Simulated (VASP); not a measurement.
# Ta2O5: single point with PBEsol

Crystal: Ta2O5.

```
Ta O
1.0
     2.71548   -2.52510   -0.30463
     2.77054    2.59135   -0.00233
    -2.77402    0.27392    5.28842
Ta O
2 5
Direct
  0.23214 0.14989 0.28759
  0.82094 0.72549 0.72106
  0.65318 0.25328 0.64902
  0.22780 0.11272 0.96612
  0.33389 0.74418 0.52597
  0.86256 0.74672 0.01783
  0.76049 0.37673 0.33241
```

This cell differs from its parent crystal: atoms moved at random and the cell strained at random.

```yaml
Program: VASP 6.6.1
Task: single point
Functional: PBEsol
Potentials_or_basis: VASP PAW PBE potentials, release 64 (Ta_sv_GW, O)
Cutoff: 700 eV
k_mesh: 8 × 8 × 6
Occupations: gaussian, width 0.05 eV
Spin: no spin polarisation
Dipole_correction: no
Further_INCAR_settings: ALGO = Normal; EDIFF = 1e-06; NBANDS = 37
```

```
Pressure               : 59.1 GPa
Largest force          : 13.763 eV/Å
Band gap on the k mesh : 1.86 eV (least direct gap 1.99 eV)
```

Forces in eV/Å, atoms in the order of the input:
```
Ta  -0.023  1.649  0.698
Ta  12.481 -4.921 -3.070
O   -3.900 -3.888 -0.180
O    2.804 -0.113  0.093
O   -5.394  8.518 -7.047
O   -6.243  0.191  8.862
O    0.274 -1.436  0.644
```

Stress tensor (GPa, compression positive):
```
 75.25  -1.03  21.28
 -1.03  34.16 -18.16
 21.28 -18.16  67.90
```

Levels at points of the mesh, in eV from the valence-band top:
```tsv
k point	band 24	band 25	band 26	band 27	band 28	band 29	band 30	band 31	band 32	band 33
(0.00, 0.00, 0.00)	-2.18	-2.00	-1.54	-1.08	-0.12	2.78	3.58	4.30	4.79	5.53
(0.50, 0.00, 0.00)	-2.37	-1.69	-1.35	-1.08	-0.13	1.86	3.71	3.97	4.43	5.74
(0.00, 0.50, 0.00)	-2.45	-2.18	-1.74	-1.04	-0.27	3.00	3.47	4.62	5.10	5.69
(0.50, 0.50, 0.00)	-1.85	-1.63	-1.07	-0.72	-0.36	2.93	3.39	4.21	4.76	5.16
(0.00, 0.00, 0.50)	-2.51	-2.16	-1.44	-0.48	-0.43	3.12	3.79	4.61	4.91	5.41
(0.50, 0.00, 0.50)	-2.33	-1.57	-1.35	-0.52	-0.40	2.14	3.58	3.91	4.66	5.09
(0.00, 0.50, 0.50)	-2.45	-2.04	-1.61	-1.14	-0.66	3.61	4.18	4.53	5.03	5.66
(0.50, 0.50, 0.50)	-2.21	-1.71	-1.17	-0.82	-0.28	2.99	3.14	3.76	4.20	5.52
```

Wall time 6.9 min on 1 thread of Intel(R) Xeon(R) 6975P-C (Granite Rapids), on a shared host, peak memory 0.72 GiB.

Caveat: the cell differs from its parent crystal (atoms moved at random and the cell strained at random); the stress differs along the axes, from 34 to 75 GPa; the PAW data sets were made with another functional, which shifts forces and pressure a little; spin-orbit coupling is left out, which moves the levels of the heavy elements. A k mesh can miss the band edges.
